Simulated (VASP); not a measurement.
Here is a VASP 6.6.1 calculation.

File INCAR:

```
ALGO     = Normal         # electronic algorithm
EDIFF    = 1E-7           # SCF threshold, eV
ENCUT    = 520            # plane-wave cutoff, eV
GGA      = PS             # functional
ISIF     = 2              # what is computed and relaxed
ISMEAR   = 0              # smearing method
LASPH    = T              # aspherical terms in the spheres
LCHARG   = T              # write CHGCAR
LELF     = T              # ELF
LREAL    = F              # projectors in reciprocal space
LVHAR    = T            
LWAVE    = F              # write WAVECAR
NBANDS   = 16             # bands
NELM     = 60             # most SCF steps
PREC     = Accurate       # precision mode
SIGMA    = 0.05           # smearing width, eV
```

The input KPOINTS:

```
k-points
0
Gamma
  11 11 6
```

File POSCAR:

```
LiRh
1.0
    2.6523004602      0.0000000000      0.0000000000
   -1.3261502301      2.2969595770      0.0000000000
    0.0000000000      0.0000000000      4.3266044100
Rh Li
1 1
Cartesian
    1.3261502302      0.7656531923      0.0000000000
    0.0000000000      0.0000000000      2.1633022050
```

Potentials or basis: VASP PAW PBE potentials, release 64 (Rh_pv, Li_sv).

Launch:

```bash
$ cat potpaw_PBE.64/Rh_pv/POTCAR potpaw_PBE.64/Li_sv/POTCAR > POTCAR
$ mpirun -np 1 vasp_std > vasp.out
```

Problem. Predict the band gap on the k mesh.

Solution. None (metal or under the smearing width).

Run time: the PBEsol single point behind this (2 atoms in its input) took 11 s of wall time on one MPI rank of Intel Xeon 6975P-C (Granite Rapids). The host was shared with other jobs, which can slow a run.
